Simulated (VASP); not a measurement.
## LaSi3Ir: pressure against volume, fitted and tested on a withheld row

System: LaSi3Ir, 1 La, 3 Si and 1 Ir in the cell, space group I4mm. From the study “LaSi3Ir: structure and properties in VASP”.

Method: r2SCAN; plane waves and PAW (La, Si, Ir) (VASP 6.6.1). Settings shared by all rows: PAW datasets (La, Si, Ir), PAW release PBE 64, 6×6×6 k-mesh, ENCUT 400 eV, ISMEAR 0, SIGMA 0.05 eV. Spin-orbit coupling is left out, and with elements this heavy it would split and shift bands near the Fermi level. The k-sampling is coarse for a metal, so the Fermi level, pressures and the shape of the cell carry errors. Modes at Γ alone can't show that the crystal is stable at other wave vectors. No search among competing phases was made, and a listed structure need not be the one stable at ambient conditions. All values are for a static lattice at zero temperature.

Each row is one run; the cell is scaled evenly and the fractional positions agree within 0.0002.

Computed values, one withheld:

```
volume (Å³/atom)  pressure (GPa)
          17.045            9.90
          17.408            6.26
          17.771               ?
          18.133           -0.03
          18.496           -2.69
          18.859           -5.09
          19.221           -7.24
```

**Question.** Fit the rows given and predict the pressure at volume = 17.771 Å³/atom.

**Law.** The bulk modulus is B = −dP/d ln V, and it changes with volume, so the pressure is fitted as a parabola in u = ln(V/18.133). In symbols, P = c0 + c1 u + c2 u², with pressure in GPa.

**Fit.** Least squares on 6 rows gives c0 = -0.015193, c1 = -141.465 and c2 = 302.699.

```
volume (Å³/atom)          u  computed     fit  computed − fit
          17.045  -0.061877      9.90   9.897           0.003
          17.408  -0.040804      6.26   6.261          -0.001
          18.133          0     -0.03  -0.015          -0.015
          18.496   0.019821     -2.69  -2.700           0.010
          18.859   0.039257     -5.09  -5.102           0.012
          19.221    0.05827     -7.24  -7.231          -0.009
```

At V = 18.133, where u = 0, the slope gives B = −dP/d ln V = 141 GPa. The fit crosses zero pressure at u = -1.1e-4, V = 18.13 Å³/atom.

Shape and fractional positions are held, so this modulus can lie above that of a cell free to relax.

**Prediction.** At volume = 17.771 Å³/atom, u = -0.020166, so the law predicts 2.961 GPa. The computed value is 2.95 GPa, 0.011 below the prediction (0.4 % of it). The row lies between fitted rows, so this is an interpolation. The miss is about equal to the rms residual of the fit, 0.010.

Wall times in the study that this comes from, which may hold more runs than are used here (VASP, SCF, r2SCAN, LaSi3Ir, 5 atoms, k-mesh 6×6×6, cutoff 400 eV): 7 runs, 49 s to 2.1 min each, on 4 MPI ranks of Intel Xeon 6975P-C (Granite Rapids), shared host.

[Lines on the potential files, build, host, timing and source positions are cut from VASP's logs without a mark.]

[Logs are printed without paths, hosts, clocks, repeated set-up lines and the standing remarks that a program may print on its own settings, such as how far it seeks lower states.]

[Hosts, paths, dates, database ids (printed as entryN), source tags and the programs' standing remarks are cut or masked in the printed files.]

[A measured line is paired with the nearest computed mode of its activity, which favours agreement.]

[In band tables of VASP the shares of atoms and orbitals are scaled to a sum of 1 inside the atoms' spheres.]
